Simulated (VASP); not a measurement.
# Fe2B (I4/mcm) in VASP: further runs

Runs on Fe2B. Level: r2SCAN. Tasks: single point.

All numbers are computed with VASP 6.6.1; they aren't measurements. Logs are shortened: lines on timing, memory, paths and dates and some standing lists are left out, and cuts for length are marked.

**1. The structure**

Symmetry: I4/mcm, No. 140, tetragonal system. The conventional cell has a = 5.172 Å, b = 5.172 Å, c = 4.301 Å, α = 90.00°, β = 90.00°, γ = 90.00°. B (site symmetry 422) has 2 B at 2.15 Å and 8 Fe at 2.21 Å as nearest neighbours. Fe (site symmetry m2m) is surrounded by 4 B at 2.21 Å and 3 Fe at 2.43 to 2.48 Å.

**2. Single point, r2SCAN**

POSCAR

```
Fe2B
1.0
   -2.5859218400      2.5859218400      2.1506325900
    2.5859218400     -2.5859218400      2.1506325900
    2.5859218400      2.5859218400     -2.1506325900
B Fe
2 4
Direct
    0.2500000000      0.2500000000      0.0000000000
    0.7500000000      0.7500000000      0.0000000000
    0.6661000000      0.1661000000      0.8322000000
    0.1661000000      0.3339000000      0.5000000000
    0.3339000000      0.8339000000      0.1678000000
    0.8339000000      0.6661000000      0.5000000000
```

INCAR.step1

```
SYSTEM = Fe2B
  PREC = Accurate
  ENCUT = 520
  ISMEAR = 0
  SIGMA = 0.0755
  LREAL = .False.
  LASPH = .True.
  NELM = 100
  NBANDS = 28
  GGA = PE
  ALGO = Normal
  EDIFF = 1E-4
  LWAVE = .True.
  LCHARG = .False.
```

INCAR.step2

```
SYSTEM = Fe2B
  PREC = Accurate
  ENCUT = 520
  EDIFF = 1E-6
  ISMEAR = 0
  SIGMA = 0.0755
  LREAL = .False.
  LASPH = .True.
  NELM = 100
  ALGO = Normal
  ISIF = 2
  LWAVE = .False.
  LCHARG = .True.
  METAGGA = R2SCAN
  LMIXTAU = .True.
  LELF = .True.
  LVHAR = .True.
  NBANDS = 28
  ISTART = 1
```

KPOINTS

```
Automatic mesh
0
Gamma
  5 5 5
  0 0 0
```

Potentials or basis: VASP PAW PBE potentials, release 64 (B, Fe).

The run is started by

```console
$ cat potpaw_PBE.64/B/POTCAR potpaw_PBE.64/Fe/POTCAR > POTCAR
$ cp INCAR.step1 INCAR
$ mpirun -np 1 vasp_std > vasp.out
$ cp INCAR.step2 INCAR
$ mpirun -np 1 vasp_std > vasp.out
```

OUTCAR:

```text
SYSTEM = Fe2B
   PREC = Accurate
   ENCUT = 520
   EDIFF = 1E-6
   ISMEAR = 0
   LREAL = .False.
   LASPH = .True.
   NELM = 100
   ISIF = 2
   METAGGA = R2SCAN
   ISTART = 1

 ion  position               nearest neighbor table
   1  0.250  0.250  0.000-   2 2.15   2 2.15   6 2.21   3 2.21   4 2.21   5 2.21   4 2.21   6 2.21
                             3 2.21   5 2.21
   2  0.750  0.750  0.000-   1 2.15   1 2.15   5 2.21   3 2.21   5 2.21   6 2.21   6 2.21   3 2.21
                             4 2.21   4 2.21
   3  0.666  0.166  0.832-   1 2.21   2 2.21   1 2.21   2 2.21   5 2.43   5 2.48   5 2.48   4 2.73
                             6 2.73   6 2.73   4 2.73   6 2.75   4 2.75   4 2.75   6 2.75
   4  0.166  0.334  0.500-   2 2.21   1 2.21   1 2.21   2 2.21   6 2.43   6 2.48   6 2.48   5 2.73
                             5 2.73   3 2.73   3 2.73   3 2.75   5 2.75   3 2.75   5 2.75
   5  0.334  0.834  0.168-   1 2.21   2 2.21   1 2.21   2 2.21   3 2.43   3 2.48   3 2.48   4 2.73
                             6 2.73   6 2.73   4 2.73   4 2.75   6 2.75   6 2.75   4 2.75
   6  0.834  0.666  0.500-   1 2.21   2 2.21   2 2.21   1 2.21   4 2.43   4 2.48   4 2.48   3 2.73
                             5 2.73   5 2.73   3 2.73   5 2.75   3 2.75   3 2.75   5 2.75

  LATTYP: Found a body centered tetragonal cell.
 ALAT       =     5.1718436800
 C/A-ratio  =     0.8316696030

  Lattice vectors:

 A1 = (  -2.5859218400,   2.5859218400,   2.1506325900)
 A2 = (   2.5859218400,  -2.5859218400,   2.1506325900)
 A3 = (   2.5859218400,   2.5859218400,  -2.1506325900)

Analysis of symmetry for initial positions (statically):
=====================================================================
 Subroutine PRICEL returns:
 Original cell was already a primitive cell.

 Routine SETGRP: Setting up the symmetry group for a
 body centered tetragonal supercell.

 Subroutine GETGRP returns: Found 16 space group operations
 (whereof  8 operations were pure point group operations)
 out of a pool of 16 trial point group operations.

The static configuration has the point symmetry C_4h.
 The point group associated with its full space group is D_4h.

Analysis of symmetry for dynamics (positions and initial velocities):
=====================================================================
 Subroutine PRICEL returns:
 Original cell was already a primitive cell.

 Routine SETGRP: Setting up the symmetry group for a
 body centered tetragonal supercell.

 Subroutine GETGRP returns: Found 16 space group operations
 (whereof  8 operations were pure point group operations)
 out of a pool of 16 trial point group operations.

The dynamic configuration has the point symmetry C_4h.
 The point group associated with its full space group is D_4h.

 Subroutine INISYM returns: Found 16 space group operations
 (whereof  8 operations are pure point group operations),
 and found     1 'primitive' translations

----------------------------------------------------------------------------------------

                                     Primitive cell

  volume of cell :      57.5250

  direct lattice vectors                    reciprocal lattice vectors
    -2.585921840  2.585921840  2.150632590     0.000000000  0.193354645  0.232489735
     2.585921840 -2.585921840  2.150632590     0.193354645  0.000000000  0.232489735
     2.585921840  2.585921840 -2.150632590     0.193354645  0.193354645  0.000000000

  length of vectors
     4.242546884  4.242546884  4.242546884     0.302386335  0.302386335  0.273444762

  position of ions in fractional coordinates (direct lattice)
     0.250000000  0.250000000  0.000000000
     0.750000000  0.750000000  0.000000000
     0.666100000  0.166100000  0.832200000
     0.166100000  0.333900000  0.500000000
     0.333900000  0.833900000  0.167800000
     0.833900000  0.666100000  0.500000000

  ion indices of the primitive-cell ions
   primitive index   ion index
                 1           1
                 2           2
                 3           3
                 4           4
                 5           5
                 6           6

----------------------------------------------------------------------------------------

 KPOINTS: Automatic mesh

Automatic generation of k-mesh.
 Grid dimensions read from file:
 generate k-points for:    5    5    5

 Generating k-lattice:

  Cartesian coordinates                     Fractional coordinates (reciprocal lattice)
     0.000000000  0.038670929  0.046497947     0.200000000 -0.000000000  0.000000000
     0.038670929  0.000000000  0.046497947    -0.000000000  0.200000000  0.000000000
     0.038670929  0.038670929  0.000000000     0.000000000  0.000000000  0.200000000

  Length of vectors
     0.060477267  0.060477267  0.054688952

  Shift w.r.t. Gamma in fractional coordinates (k-lattice)
     0.000000000  0.000000000  0.000000000

 Subroutine IBZKPT returns following result:
 ===========================================

 Found     18 irreducible k-points:

 Following reciprocal coordinates:
            Coordinates               Weight
  0.000000  0.000000  0.000000      1.000000
  0.200000 -0.000000  0.000000      8.000000
  0.400000 -0.000000  0.000000      8.000000
  0.200000  0.200000  0.000000      8.000000
  0.400000  0.200000  0.000000     16.000000
 -0.400000  0.200000  0.000000     16.000000
[... 10 lines left out ...]
 -0.400000  0.400000  0.400000      4.000000
 -0.400000 -0.400000  0.400000      2.000000
   k-points           NKPTS =     18   k-points in BZ     NKDIM =     18   number of bands    NBANDS=     28
   number of dos      NEDOS =    301   number of ions     NIONS =      6
   total plane-waves  NPLWV =  32768
   dimension x,y,z NGX =    32 NGY =   32 NGZ =   32
   dimension x,y,z NGXF=    64 NGYF=   64 NGZF=   64
   ions per type =               2   4
   NGX,Y,Z   is equivalent  to a cutoff of  12.54, 12.54, 12.54 a.u.
   NGXF,Y,Z  is equivalent  to a cutoff of  25.08, 25.08, 25.08 a.u.
 SYSTEM =  Fe2B
   PREC   = accura    normal or accurate (medium, high low for compatibility)
   ISTART =      1    job   : 0-new  1-cont  2-samecut
   ICHARG =      0    charge: 1-file 2-atom 10-const
   ISPIN  =      1    spin polarized calculation?
   LNONCOLLINEAR =      F non collinear calculations
   LSORBIT =      F    spin-orbit coupling
   LASPH  =      T    aspherical Exc in radial PAW
   ENCUT  =  520.0 eV  38.22 Ry    6.18 a.u.   7.89  7.89  7.89*2*pi/ulx,y,z
   NELM   =    100;   NELMIN=  2; NELMDL=  0     # of ELM steps
   EDIFF  = 0.1E-05   stopping-criterion for ELM
   LREAL  =      F    real-space projection
   EDIFFG = 0.1E-04   stopping-criterion for IOM
   NSW    =      0    number of steps for IOM
   IBRION =     -1    ionic relax: 0-MD 1-quasi-New 2-CG
   NFREE  =      0    steps in history (QN), initial steepest desc. (CG)
   ISIF   =      2    stress and relaxation
   ISYM   =      2    0-nonsym 1-usesym 2-fastsym
   POTIM  = 0.5000    time-step for ionic-motion
   TEBEG  =    0.0;   TEEND  =   0.0 temperature during run
   PSTRESS=    0.0 pullay stress
   NELECT =      38.0000    total number of electrons
   NUPDOWN=      -1.0000    fix difference up-down
   EMIN   =  10.00;   EMAX   =-10.00  energy-range for DOS
   EFERMI =   0.00;   METHOD = LEGACY
   ISMEAR =     0;   SIGMA  =   0.08  broadening in eV -4-tet -1-fermi 0-gaus
   EFERMI_NEDOS =   21; number of points for ismear=-14 and -15
   IALGO  =     38    algorithm
   IMIX   =      4    mixing-type and parameters
     AMIX     =   0.40;   BMIX     =  1.00
     AMIX_MAG =   1.60;   BMIX_MAG =  1.00
  volume/ion in A,a.u.               =       9.59        64.70
  Fermi-wavevector in a.u.,A,eV,Ry     =   1.425773  2.694320 27.658310  2.032828
  Thomas-Fermi vector in A             =   2.546121
   LORBIT       =      0    0 simple, 1 ext, 2 COOP (PROOUT), +10 PAW based schemes
   METAGGA = R2SCAN    functional components
   LHFCALC =     F    Hartree Fock is set to
   AEXX    =    0.0000 exact exchange contribution
   IVDW    =     0    specifies the selected vdW correction
   LEPSILON=     F    determine dielectric tensor
   LRPA    =     F    only Hartree local field effects (RPA)
 non-spin polarized calculation
 Gauss-broadening in eV      SIGMA  =   0.08
  energy-cutoff  :      520.00
  volume of cell :       57.53
 maximum number of plane-waves:      1564
   NGX = 15   NGY = 15   NGZ = 15

 number of electron      37.9999999 magnetization

 Free energy of the ion-electron system (eV)
  ---------------------------------------------------
  ext. energy  EPLUGINS =         0.00000000
  ---------------------------------------------------
  free energy    TOTEN  =       -70.23157571 eV

  energy without entropy =      -70.19373908  energy(sigma->0) =      -70.21265740

 E-fermi :   6.3002     XC(G=0): -14.2438

 val. band max:        6.2984088452   @ k =  -0.4000   0.4000   0.0000
 cond. band min:       6.3097376257   @ k =   0.2000  -0.0000   0.0000
 fundamental gap:      0.0113287805
 Fermi energy:         6.3002424877

 k-point     1 :       0.0000    0.0000    0.0000
  band No.  band energies     occupation
      1      -6.0661      2.00000
      2       0.1296      2.00000
      3       1.5761      2.00000
      4       1.8935      2.00000
      5       2.1955      2.00000
      6       2.1955      2.00000
[... 20 lines left out ...]
     27      10.9130      0.00000
     28      10.9203      0.00000

 k-point     2 :       0.2000   -0.0000    0.0000
  band No.  band energies     occupation
      1      -5.5761      2.00000
      2      -0.8696      2.00000
      3       1.2848      2.00000
      4       1.8210      2.00000
      5       2.4284      2.00000
      6       2.6802      2.00000
[... 488 lines left out ...]
 k-point    18 :      -0.4000   -0.4000    0.4000
  band No.  band energies     occupation
      1      -3.3684      2.00000
      2      -1.7880      2.00000
      3       0.1078      2.00000
      4       0.1078      2.00000
      5       2.4351      2.00000
      6       2.7158      2.00000
[... 20 lines left out ...]
     27      12.3945      0.00000
     28      12.3945      0.00000

------------------------ aborting loop because EDIFF is reached ----------------------------------------

  FORCE on cell =-STRESS in cart. coord.  units (eV):
  Direction    XX          YY          ZZ          XY          YZ          ZX
  --------------------------------------------------------------------------------------
  -------------------------------------------------------------------------------------
  Total      -13.4350135    -13.4350135    -10.2211596      0.0000000      0.0000000      0.0000000
  in kB     -374.1895783   -374.1895783   -284.6778982      0.0000000      0.0000000      0.0000000
  external PRESSURE =    -344.3523516 kB  Pullay stress =       0.0000000 kB

 VOLUME and BASIS-vectors are now :
 -----------------------------------------------------------------------------
  energy-cutoff  :      520.00
  volume of cell :       57.53
      direct lattice vectors                 reciprocal lattice vectors
    -2.585921840  2.585921840  2.150632590     0.000000000  0.193354645  0.232489735
     2.585921840 -2.585921840  2.150632590     0.193354645  0.000000000  0.232489735
     2.585921840  2.585921840 -2.150632590     0.193354645  0.193354645  0.000000000

 POSITION                                       TOTAL-FORCE (eV/Angst)
 -----------------------------------------------------------------------------------
      0.00000      0.00000      1.07532        -0.000000     -0.000000      0.000000
      0.00000      0.00000      3.22595         0.000000     -0.000000      0.000000
      0.85904      3.44497      0.00000         0.023520      0.023520     -0.000000
      1.72688      0.85904      0.00000        -0.023520      0.023520      0.000000
      1.72688     -0.85904      2.15063        -0.023520     -0.023520      0.000000
      0.85904      1.72688      2.15063         0.023520     -0.023520      0.000000
 -----------------------------------------------------------------------------------
    total drift:                                0.000000      0.000000     -0.000000

  FREE ENERGIE OF THE ION-ELECTRON SYSTEM (eV)
  ---------------------------------------------------
  free  energy   TOTEN  =       -70.2315757143 eV

  energy  without entropy=      -70.1937390792  energy(sigma->0) =      -70.21265740
```

Wall time 73 s (1 thread of Intel Xeon Platinum 8488C (Sapphire Rapids), shared host); peak memory 0.19 GiB.

Results:

```
Free energy            : -70.2316 eV
Pressure               : -34.4 GPa
Largest force          : 0.033 eV/Å
Band gap on the k mesh : none (metal or under the smearing width)
```

Forces on the atoms (eV/Å):
```
B    0.000  0.000  0.000
B    0.000  0.000  0.000
Fe   0.024  0.024  0.000
Fe  -0.024  0.024  0.000
Fe  -0.024 -0.024  0.000
Fe   0.024 -0.024  0.000
```

Caveat: the k mesh is coarse (spacing up to 0.38 Å⁻¹), so the values aren't converged; the pressure on the cell as given is tens of GPa; the PAW data sets were made with another functional, which shifts forces and pressure a little. Spin polarisation is off, so any magnetic state and its effect on volume and gap are missing.

**3. Single point, r2SCAN**

POSCAR is that of step 2.

INCAR.step1

```
SYSTEM = Fe2B
  PREC = Accurate
  ENCUT = 520
  ISMEAR = 0
  SIGMA = 0.0755
  LREAL = .FALSE.
  LASPH = .TRUE.
  NELM = 100
  NBANDS = 28
  GGA = PE
  ALGO = Normal
  EDIFF = 1E-4
  LWAVE = .TRUE.
  LCHARG = .FALSE.
```

INCAR.step2

```
SYSTEM = Fe2B
  PREC = Accurate
  ENCUT = 520
  EDIFF = 1E-6
  ISMEAR = 0
  SIGMA = 0.0755
  LREAL = .FALSE.
  LASPH = .TRUE.
  NELM = 100
  ALGO = Normal
  ISIF = 2
  LWAVE = .FALSE.
  LCHARG = .FALSE.
  METAGGA = R2SCAN
  LMIXTAU = .TRUE.
  NBANDS = 28
  ISTART = 1
```

KPOINTS

```
regular mesh
0
G
  5 5 5
  0 0 0
```

Potentials or basis: VASP PAW PBE potentials, release 64 (B, Fe).

The run is started by

```console
$ cat potpaw_PBE.64/B/POTCAR potpaw_PBE.64/Fe/POTCAR > POTCAR
$ cp INCAR.step1 INCAR
$ mpirun -np 1 vasp_std > vasp.out
$ cp INCAR.step2 INCAR
$ mpirun -np 1 vasp_std > vasp.out
```

Run time: 73 s. Hardware: 1 thread of Intel Xeon Platinum 8488C (Sapphire Rapids), shared host; peak memory 0.19 GiB.

It converged, with:

- Free energy: -70.2316 eV
- Pressure: -34.4 GPa
- Largest force: 0.033 eV/Å
- Band gap on the k mesh: none (metal or under the smearing width)

Forces on the atoms (eV/Å):
```
B    0.000  0.000  0.000
B    0.000  0.000  0.000
Fe   0.024  0.024  0.000
Fe  -0.024  0.024  0.000
Fe  -0.024 -0.024  0.000
Fe   0.024 -0.024  0.000
```

Stress tensor (GPa, compression positive):
```
-37.42   0.00   0.00
  0.00 -37.42   0.00
  0.00   0.00 -28.47
```

Levels at points of the mesh, in eV from the Fermi level:
| k point | band 17 | band 18 | band 19 | band 20 | band 21 | band 22 |
| --- | --- | --- | --- | --- | --- | --- |
| (0.00, 0.00, 0.00) | -0.78 | -0.43 | 0.10 | 0.10 | 0.34 | 1.34 |

Caveat: the k mesh is coarse (spacing up to 0.38 Å⁻¹), so the values aren't converged; the pressure on the cell as given is tens of GPa; the PAW data sets were made with another functional, which shifts forces and pressure a little. Spin polarisation is off, so any magnetic state and its effect on volume and gap are missing.

**4. Single point, r2SCAN**

POSCAR is that of step 3.

INCAR.step1

```
PREC = Accurate
ENCUT = 520
ISMEAR = 0
SIGMA = 0.0755
LREAL = F
LASPH = T
NELM = 100
NBANDS = 28
GGA = PE
ALGO = Normal
EDIFF = 1E-4
LWAVE = T
LCHARG = F
```

INCAR.step2

```
PREC = Accurate
ENCUT = 520
EDIFF = 1E-6
ISMEAR = 0
SIGMA = 0.0755
LREAL = F
LASPH = T
NELM = 100
ALGO = Normal
ISIF = 2
LWAVE = F
LCHARG = F
METAGGA = R2SCAN
LMIXTAU = T
NBANDS = 28
ISTART = 1
```

KPOINTS

```
Automatic mesh
0
Gamma
  10 10 10
```

The run is started by

```console
$ cat potpaw_PBE.64/B/POTCAR potpaw_PBE.64/Fe/POTCAR > POTCAR
$ cp INCAR.step1 INCAR
$ mpirun -np 1 vasp_std > vasp.out
$ cp INCAR.step2 INCAR
$ mpirun -np 1 vasp_std > vasp.out
```

Wall time 3.1 min (1 thread of Intel Xeon 6975P-C (Granite Rapids), shared host); peak memory 0.28 GiB.

Results (log left out):

```yaml
Free_energy: -70.2412 eV
Pressure: -34.6 GPa
Largest_force: 0.006 eV/Å
Band_gap_on_the_k_mesh: none (metal or under the smearing width)
```

Forces in eV/Å, atoms in the order of the input:
```
B    0.000  0.000  0.000
B    0.000  0.000  0.000
Fe   0.004  0.004  0.000
Fe  -0.004  0.004  0.000
Fe  -0.004 -0.004  0.000
Fe   0.004 -0.004  0.000
```

Stress tensor (GPa, compression positive):
```
-37.33   0.00   0.00
  0.00 -37.33   0.00
  0.00   0.00 -29.04
```

Levels at points of the mesh, in eV from the Fermi level:
| k point | band 17 | band 18 | band 19 | band 20 | band 21 | band 22 |
| --- | --- | --- | --- | --- | --- | --- |
| (0.00, 0.00, 0.00) | -0.79 | -0.44 | 0.09 | 0.09 | 0.32 | 1.33 |
| (0.50, 0.00, 0.00) | -0.12 | -0.12 | 0.10 | 0.10 | 0.17 | 0.17 |
| (0.50, 0.50, 0.00) | -0.77 | -0.52 | 0.01 | 0.24 | 0.44 | 0.45 |
| (0.50, 0.50, 0.50) | -0.72 | -0.72 | -0.15 | 0.21 | 0.21 | 0.55 |

Caveat: the pressure on the cell as given is tens of GPa; the PAW data sets were made with another functional, which shifts forces and pressure a little. Spin polarisation is off, so any magnetic state and its effect on volume and gap are missing.
